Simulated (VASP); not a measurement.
## PbAu2 with r2SCAN + rVV10: from relaxation to properties

Aim: relax PbAu2 with r2SCAN + rVV10, compute its properties on that cell and hold them against experiment. The steps: relaxing cell and atoms (r2SCAN + rVV10), second relaxation, density, ELF and potential (r2SCAN + rVV10), band structure (r2SCAN + rVV10), density of states (r2SCAN + rVV10) and electric field gradients (r2SCAN + rVV10). The start is a cell from a database of measured crystal structures.

Main program and level: VASP 6.6.1; r2SCAN with rVV10; plane waves and PAW (Pb_d, Au).

**What experiment says.**

“Free-carrier dynamics in Au2Pb probed by optical conductivity measurements” (2018, arxiv:1810.10487) reports for Au2Pb, cubic Laves phase, by powder X-ray diffraction, Mo K-alpha (ball-milled crystals grown from lead flux, 300 K): lattice constant a (cubic lattice constant a) 7.911 ± 0.001 Å [room-temperature value from ball-milled powder of flux-grown crystals].

The database entry behind the starting cell is an old determination (1934), so it need not match the best structure at ambient conditions.

## Step 1: Starting point

Before any relaxation, the start is as follows. The structure is cubic, space group Fd-3m (No. 227). The conventional cell has a = 7.927 Å, b = 7.927 Å, c = 7.927 Å, α = 90.00°, β = 90.00°, γ = 90.00°. Nearest to Pb lie 12 Au at 3.29 Å and 4 Pb at 3.43 Å. Nearest to Au lie 6 Au at 2.80 Å and 6 Pb at 3.29 Å. Farther neighbours are not listed.

Coordinates:

```cif
data_structure
_symmetry_space_group_name_H-M 'P 1'
_symmetry_Int_Tables_number 1
_cell_length_a 5.6052
_cell_length_b 5.6052
_cell_length_c 5.6052
_cell_angle_alpha 60.000
_cell_angle_beta 60.000
_cell_angle_gamma 60.000
_cell_volume 124.53
loop_
_atom_site_label
_atom_site_type_symbol
_atom_site_fract_x
_atom_site_fract_y
_atom_site_fract_z
_atom_site_occupancy
Pb1 Pb 0.00000 0.00000 0.00000 1
Pb2 Pb 0.25000 0.25000 0.25000 1
Au3 Au 0.62500 0.62500 0.62500 1
Au4 Au 0.12500 0.62500 0.62500 1
Au5 Au 0.62500 0.62500 0.12500 1
Au6 Au 0.62500 0.12500 0.62500 1
```

## Step 2: Relaxing cell and atoms (r2SCAN + rVV10)

Properties are meant for the cell that this level of theory prefers, so cell and atoms are relaxed first (ISIF = 3) until forces and stress are small; EDIFFG sets the threshold. r2SCAN adds the kinetic-energy density, costs more than a GGA and is run with LASPH. LUSE_VDW switches on a nonlocal correlation term for dispersion.

File INCAR:

```
SYSTEM = PbAu2
PREC = Accurate
ENCUT = 400
EDIFF = 1E-06
NELM = 100
ISMEAR = 1
SIGMA = 0.2
LREAL = .FALSE.
ALGO = Normal
METAGGA = R2SCAN
LUSE_VDW = .TRUE.
IVDW_NL = 2
BPARAM = 11.95
CPARAM = 0.0093
LASPH = .TRUE.
NBANDS = 44
LORBIT = 11
LWAVE = .FALSE.
LCHARG = .FALSE.
KPAR = 4
IBRION = 2
NSW = 60
ISIF = 3
EDIFFG = -0.01
```

File POSCAR:

```
PbAu2
1.0
    0.0000000000      3.9635000000      3.9635000000
    3.9635000000      0.0000000000      3.9635000000
    3.9635000000      3.9635000000      0.0000000000
Pb Au
2 4
Direct
    0.0000000000      0.0000000000      0.0000000000
    0.2500000000      0.2500000000      0.2500000000
    0.6250000000      0.6250000000      0.6250000000
    0.1250000000      0.6250000000      0.6250000000
    0.6250000000      0.6250000000      0.1250000000
    0.6250000000      0.1250000000      0.6250000000
```

File KPOINTS:

```
Automatic mesh
0
Gamma
5 5 5
0 0 0
```

The projector-augmented-wave data sets are Pb_d and Au (PBE family, release 64).

Command:

```
mpirun -np 4 vasp_std
```

Output:

```text
[banner, memory and clock lines left out]
running    4 mpi-ranks, on    1 nodes
 distrk:  each k-point on    1 cores,    4 groups
 distr:  one band on    1 cores,    1 groups

 POSCAR found type information on POSCAR PbAu
 POSCAR found :  2 types and       6 ions
|                                                                             |
|               ----> ADVICE to this user running VASP <----                  |
|                                                                             |
|     You have switched on vdW-DFT.                                           |
|     This routine was written and supplied by Jiri Klimes. We recommend      |
|     that you carefully read and cite the following publications:            |
|       J. Klimes, D.R. Bowler, A. Michelides                                 |
|          J. Phys.: Cond Matt. 22 022201 (2010)                              |
|       J. Klimes, D.R. Bowler, A. Michelides                                 |
|          Phys. Rev. B. 83, 195131 (2011)                                    |
|     and references therein.                                                 |
|                                                                             |

|                                                                             |
|               ----> ADVICE to this user running VASP <----                  |
|                                                                             |
|     You enforced a specific xc type in the INCAR file but a different       |
|     [... a line on the potential file left out ...]
|     I HOPE YOU KNOW WHAT YOU ARE DOING!                                     |
|                                                                             |

 LDA part: xc-table for (None), standard interpolation
 POSCAR, INCAR and KPOINTS ok, starting setup
 FFT: planning ... GRIDC
 FFT: planning ... GRID_SOFT
 FFT: planning ... GRID
 WAVECAR not read
 entering main loop
       N       E                     dE             d eps       ncg     rms          rms(c)
Total rVV10 correction in eV:      1.6406009    82.3488220
Total rVV10 correction in eV:      1.6406009    82.3488220
Total rVV10 correction in eV:      1.6406009    82.3488220
Total rVV10 correction in eV:      1.6406009    82.3488220
DAV:   1     0.409470318055E+03    0.40947E+03   -0.30274E+04   880   0.158E+03
DAV:   2    -0.265731129229E+03   -0.67520E+03   -0.65034E+03   952   0.446E+02
DAV:   3    -0.333938711288E+03   -0.68208E+02   -0.65225E+02   972   0.166E+02
DAV:   4    -0.336884120937E+03   -0.29454E+01   -0.29177E+01  1104   0.321E+01
DAV:   5    -0.336990459911E+03   -0.10634E+00   -0.10630E+00  1176   0.640E+00    0.161E+01
Total rVV10 correction in eV:      1.5675297    82.3488244
Total rVV10 correction in eV:      1.5675297    82.3488244
Total rVV10 correction in eV:      1.5675297    82.3488244
Total rVV10 correction in eV:      1.5675297    82.3488244
DAV:   6    -0.313823653460E+03    0.23167E+02   -0.21477E+01   940   0.344E+01    0.136E+01
Total rVV10 correction in eV:      1.5739312    82.3488246
Total rVV10 correction in eV:      1.5739312    82.3488246
Total rVV10 correction in eV:      1.5739312    82.3488246
Total rVV10 correction in eV:      1.5739312    82.3488246
DAV:   7    -0.313645161916E+03    0.17849E+00   -0.76417E-01  1012   0.555E+00    0.778E+00
Total rVV10 correction in eV:      1.5688640    82.3488245
Total rVV10 correction in eV:      1.5688640    82.3488245
Total rVV10 correction in eV:      1.5688640    82.3488245
Total rVV10 correction in eV:      1.5688640    82.3488245
DAV:   8    -0.313644508101E+03    0.65381E-03   -0.33151E-01   948   0.318E+00    0.766E-01
Total rVV10 correction in eV:      1.5631979    82.3488245
Total rVV10 correction in eV:      1.5631979    82.3488245
Total rVV10 correction in eV:      1.5631979    82.3488245
Total rVV10 correction in eV:      1.5631979    82.3488245
DAV:   9    -0.313631407367E+03    0.13101E-01   -0.56927E-02   972   0.151E+00    0.181E-01
Total rVV10 correction in eV:      1.5623474    82.3488245
Total rVV10 correction in eV:      1.5623474    82.3488245
Total rVV10 correction in eV:      1.5623474    82.3488245
Total rVV10 correction in eV:      1.5623474    82.3488245
DAV:  10    -0.313631884033E+03   -0.47667E-03   -0.38719E-03  1004   0.302E-01    0.829E-02
Total rVV10 correction in eV:      1.5615938    82.3488245
Total rVV10 correction in eV:      1.5615938    82.3488245
Total rVV10 correction in eV:      1.5615938    82.3488245
Total rVV10 correction in eV:      1.5615938    82.3488245
DAV:  11    -0.313632005497E+03   -0.12146E-03   -0.65765E-04  1064   0.197E-01    0.383E-02
Total rVV10 correction in eV:      1.5615950    82.3488245
Total rVV10 correction in eV:      1.5615950    82.3488245
Total rVV10 correction in eV:      1.5615950    82.3488245
Total rVV10 correction in eV:      1.5615950    82.3488245
DAV:  12    -0.313632006988E+03   -0.14906E-05   -0.41300E-05  1196   0.429E-02    0.128E-02
Total rVV10 correction in eV:      1.5616874    82.3488245
Total rVV10 correction in eV:      1.5616874    82.3488245
Total rVV10 correction in eV:      1.5616874    82.3488245
Total rVV10 correction in eV:      1.5616874    82.3488245
DAV:  13    -0.313632000297E+03    0.66906E-05   -0.18697E-05   956   0.308E-02    0.210E-03
Total rVV10 correction in eV:      1.5616688    82.3488245
Total rVV10 correction in eV:      1.5616688    82.3488245
Total rVV10 correction in eV:      1.5616688    82.3488245
Total rVV10 correction in eV:      1.5616688    82.3488245
DAV:  14    -0.313632000114E+03    0.18250E-06   -0.81957E-07   504   0.727E-03
Total rVV10 correction in eV:      1.5616599    82.3488245
Total rVV10 correction in eV:      1.5616599    82.3488245
Total rVV10 correction in eV:      1.5616599    82.3488245
Total rVV10 correction in eV:      1.5616599    82.3488245
Total rVV10 correction in eV:      1.5616652    82.3488245
Total rVV10 correction in eV:      1.5616652    82.3488245
Total rVV10 correction in eV:      1.5616652    82.3488245
Total rVV10 correction in eV:      1.5616652    82.3488245
   1 F= -.31363200E+03 E0= -.31363736E+03  d E =-.313632E+03
 curvature:   0.00 expect dE= 0.000E+00 dE for cont linesearch  0.000E+00
 trial: gam= 0.00000 g(F)=  0.128E-48 g(S)=  0.158E+00 ort = 0.000E+00 (trialstep = 0.100E+01)
 search vector abs. value=  0.158E+00
 bond charge predicted
       N       E                     dE             d eps       ncg     rms          rms(c)
Total rVV10 correction in eV:      1.5607907    82.3488245
Total rVV10 correction in eV:      1.5607907    82.3488245
Total rVV10 correction in eV:      1.5607907    82.3488245
Total rVV10 correction in eV:      1.5607907    82.3488245
DAV:   1    -0.316720334387E+03   -0.30883E+01   -0.78870E+01   948   0.843E+01    0.113E+01
Total rVV10 correction in eV:      1.6206398    82.3488186
Total rVV10 correction in eV:      1.6206398    82.3488186
Total rVV10 correction in eV:      1.6206398    82.3488186
Total rVV10 correction in eV:      1.6206398    82.3488186
DAV:   2    -0.313787497898E+03    0.29328E+01   -0.79812E+00   944   0.224E+01    0.457E+00
Total rVV10 correction in eV:      1.6300179    82.3488187
Total rVV10 correction in eV:      1.6300179    82.3488187
Total rVV10 correction in eV:      1.6300179    82.3488187
Total rVV10 correction in eV:      1.6300179    82.3488187
DAV:   3    -0.313647693388E+03    0.13980E+00   -0.65013E-01  1012   0.650E+00    0.332E+00
Total rVV10 correction in eV:      1.6327326    82.3488188
Total rVV10 correction in eV:      1.6327326    82.3488188
Total rVV10 correction in eV:      1.6327326    82.3488188
Total rVV10 correction in eV:      1.6327326    82.3488188
DAV:   4    -0.313624259089E+03    0.23434E-01   -0.18066E-01  1204   0.373E+00    0.646E-01
Total rVV10 correction in eV:      1.6337391    82.3488188
Total rVV10 correction in eV:      1.6337391    82.3488188
Total rVV10 correction in eV:      1.6337391    82.3488188
Total rVV10 correction in eV:      1.6337391    82.3488188
DAV:   5    -0.313624463087E+03   -0.20400E-03   -0.14341E-02  1156   0.962E-01    0.359E-01
Total rVV10 correction in eV:      1.6332914    82.3488188
Total rVV10 correction in eV:      1.6332914    82.3488188
Total rVV10 correction in eV:      1.6332914    82.3488188
Total rVV10 correction in eV:      1.6332914    82.3488188
DAV:   6    -0.313624429124E+03    0.33963E-04   -0.21995E-03   964   0.236E-01    0.563E-02
Total rVV10 correction in eV:      1.6335696    82.3488188
Total rVV10 correction in eV:      1.6335696    82.3488188
Total rVV10 correction in eV:      1.6335696    82.3488188
Total rVV10 correction in eV:      1.6335696    82.3488188
DAV:   7    -0.313624487722E+03   -0.58598E-04   -0.15321E-04  1256   0.910E-02    0.174E-02
Total rVV10 correction in eV:      1.6336514    82.3488188
Total rVV10 correction in eV:      1.6336514    82.3488188
Total rVV10 correction in eV:      1.6336514    82.3488188
Total rVV10 correction in eV:      1.6336514    82.3488188
DAV:   8    -0.313624499324E+03   -0.11602E-04   -0.55369E-06   944   0.132E-02    0.756E-03
Total rVV10 correction in eV:      1.6336805    82.3488188
Total rVV10 correction in eV:      1.6336805    82.3488188
Total rVV10 correction in eV:      1.6336805    82.3488188
Total rVV10 correction in eV:      1.6336805    82.3488188
DAV:   9    -0.313624502714E+03   -0.33906E-05   -0.18525E-06   600   0.107E-02    0.943E-04
Total rVV10 correction in eV:      1.6336759    82.3488188
Total rVV10 correction in eV:      1.6336759    82.3488188
Total rVV10 correction in eV:      1.6336759    82.3488188
Total rVV10 correction in eV:      1.6336759    82.3488188
DAV:  10    -0.313624502255E+03    0.45938E-06   -0.28675E-07   476   0.528E-03
Total rVV10 correction in eV:      1.6336801    82.3488188
Total rVV10 correction in eV:      1.6336801    82.3488188
Total rVV10 correction in eV:      1.6336801    82.3488188
Total rVV10 correction in eV:      1.6336801    82.3488188
Total rVV10 correction in eV:      1.6336783    82.3488188
Total rVV10 correction in eV:      1.6336783    82.3488188
Total rVV10 correction in eV:      1.6336783    82.3488188
Total rVV10 correction in eV:      1.6336783    82.3488188
   2 F= -.31362450E+03 E0= -.31362965E+03  d E =0.749786E-02
 trial-energy change:    0.007498  1 .order    0.001453   -0.157760    0.160666
 step:   0.4671(harm=  0.4954)  dis= 0.00000  next Energy=  -313.668228 (dE=-0.362E-01)
 bond charge predicted
       N       E                     dE             d eps       ncg     rms          rms(c)
Total rVV10 correction in eV:      1.6342461    82.3488188
Total rVV10 correction in eV:      1.6342461    82.3488188
Total rVV10 correction in eV:      1.6342461    82.3488188
Total rVV10 correction in eV:      1.6342461    82.3488188
DAV:   1    -0.314571591812E+03   -0.94709E+00   -0.21374E+01   940   0.408E+01    0.563E+00
Total rVV10 correction in eV:      1.5998216    82.3488225
Total rVV10 correction in eV:      1.5998216    82.3488225
Total rVV10 correction in eV:      1.5998216    82.3488225
Total rVV10 correction in eV:      1.5998216    82.3488225
DAV:   2    -0.313709156013E+03    0.86244E+00   -0.25945E+00   964   0.127E+01    0.199E+00
Total rVV10 correction in eV:      1.5962334    82.3488225
Total rVV10 correction in eV:      1.5962334    82.3488225
Total rVV10 correction in eV:      1.5962334    82.3488225
Total rVV10 correction in eV:      1.5962334    82.3488225
DAV:   3    -0.313672119207E+03    0.37037E-01   -0.18149E-01  1072   0.346E+00    0.123E+00
Total rVV10 correction in eV:      1.5953538    82.3488225
Total rVV10 correction in eV:      1.5953538    82.3488225
Total rVV10 correction in eV:      1.5953538    82.3488225
Total rVV10 correction in eV:      1.5953538    82.3488225
DAV:   4    -0.313667432123E+03    0.46871E-02   -0.42956E-02  1232   0.180E+00    0.374E-01
Total rVV10 correction in eV:      1.5955791    82.3488225
Total rVV10 correction in eV:      1.5955791    82.3488225
Total rVV10 correction in eV:      1.5955791    82.3488225
Total rVV10 correction in eV:      1.5955791    82.3488225
DAV:   5    -0.313667834545E+03   -0.40242E-03   -0.26107E-03  1156   0.434E-01    0.145E-01
Total rVV10 correction in eV:      1.5956837    82.3488225
Total rVV10 correction in eV:      1.5956837    82.3488225
Total rVV10 correction in eV:      1.5956837    82.3488225
Total rVV10 correction in eV:      1.5956837    82.3488225
DAV:   6    -0.313667892723E+03   -0.58178E-04   -0.38588E-04  1076   0.131E-01    0.194E-02
Total rVV10 correction in eV:      1.5955667    82.3488225
Total rVV10 correction in eV:      1.5955667    82.3488225
Total rVV10 correction in eV:      1.5955667    82.3488225
Total rVV10 correction in eV:      1.5955667    82.3488225
DAV:   7    -0.313667882767E+03    0.99568E-05   -0.27925E-05  1188   0.378E-02    0.171E-02
Total rVV10 correction in eV:      1.5955054    82.3488225
Total rVV10 correction in eV:      1.5955054    82.3488225
Total rVV10 correction in eV:      1.5955054    82.3488225
Total rVV10 correction in eV:      1.5955054    82.3488225
DAV:   8    -0.313667884394E+03   -0.16270E-05   -0.47517E-06   812   0.121E-02    0.556E-03
Total rVV10 correction in eV:      1.5954971    82.3488225
Total rVV10 correction in eV:      1.5954971    82.3488225
Total rVV10 correction in eV:      1.5954971    82.3488225
Total rVV10 correction in eV:      1.5954971    82.3488225
DAV:   9    -0.313667884120E+03    0.27320E-06   -0.86865E-07   516   0.550E-03
Total rVV10 correction in eV:      1.5954910    82.3488225
Total rVV10 correction in eV:      1.5954910    82.3488225
Total rVV10 correction in eV:      1.5954910    82.3488225
Total rVV10 correction in eV:      1.5954910    82.3488225
Total rVV10 correction in eV:      1.5954926    82.3488225
Total rVV10 correction in eV:      1.5954926    82.3488225
Total rVV10 correction in eV:      1.5954926    82.3488225
Total rVV10 correction in eV:      1.5954926    82.3488225
   3 F= -.31366788E+03 E0= -.31367343E+03  d E =-.358840E-01
 curvature:  -0.25 expect dE=-0.245E-06 dE for cont linesearch -0.245E-06
 trial: gam= 0.00000 g(F)=  0.185E-47 g(S)=  0.994E-06 ort =-0.396E-03 (trialstep = 0.893E+00)
 search vector abs. value=  0.994E-06
 reached required accuracy - stopping structural energy minimisation
```

The job ended after 3.9 min (4 MPI ranks of Intel Xeon 6975P-C (Granite Rapids), shared host; peak memory 2 GiB; 15 min of CPU time).

The logs omit lines about the potential files and the build; timing stands in the text.

[end of part 1 of 6]

[Lines on the potential files, build, host, timing and source positions are cut from VASP's logs without a mark.]

[Logs are printed without paths, hosts, clocks, repeated set-up lines and the standing remarks that a program may print on its own settings, such as how far it seeks lower states.]

[Hosts, paths, dates, database ids (printed as entryN), source tags and the programs' standing remarks are cut or masked in the printed files.]

[A measured line is paired with the nearest computed mode of its activity, which favours agreement.]

[In band tables of VASP the shares of atoms and orbitals are scaled to a sum of 1 inside the atoms' spheres.]
